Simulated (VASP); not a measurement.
## KPbO3: single point with PBEsol

KPbO3:

```
CELL_PARAMETERS angstrom
4.39921 0.00000 0.00000
0.00000 4.39921 0.00000
0.00000 0.00000 4.39921
ATOMIC_POSITIONS crystal
K 0.00000 0.00000 0.00000
Pb 0.50000 0.50000 0.50000
O 0.50000 0.50000 0.00000
O 0.50000 0.00000 0.50000
O 0.00000 0.50000 0.50000
```

The cell comes from a database or a generator and needn't be the stable form of this composition.

- Program: VASP 6.6.1
- Task: single point
- Functional: PBEsol
- Potentials or basis: VASP PAW PBE potentials, release 64 (K_sv, Pb_d, O)
- Cutoff: 520 eV
- k mesh: 5 × 5 × 5
- Occupations: fermi-dirac, width 0.3 eV
- Spin: no spin polarisation

```yaml
Pressure: -4.7 GPa
Band_gap_on_the_k_mesh: none (metal or under the smearing width)
```

Levels at points of the mesh, in eV from the Fermi level:
| k point | band 19 | band 20 | band 21 | band 22 | band 23 | band 24 |
| --- | --- | --- | --- | --- | --- | --- |
| (0.00, 0.00, 0.00) | -0.76 | -0.75 | -0.75 | -0.75 | 6.20 | 7.83 |

Wall time 15 s on 1 thread of Intel(R) Xeon(R) 6975P-C (Granite Rapids), with other jobs on the host, peak memory 0.2 GiB.

Caveat: the PAW data sets were made with another functional, which shifts forces and pressure a little; an odd number of electrons without spin polarisation forces a metal; a magnetic or distorted state may lie lower. Spin-orbit coupling is left out, which matters for the levels of Pb.
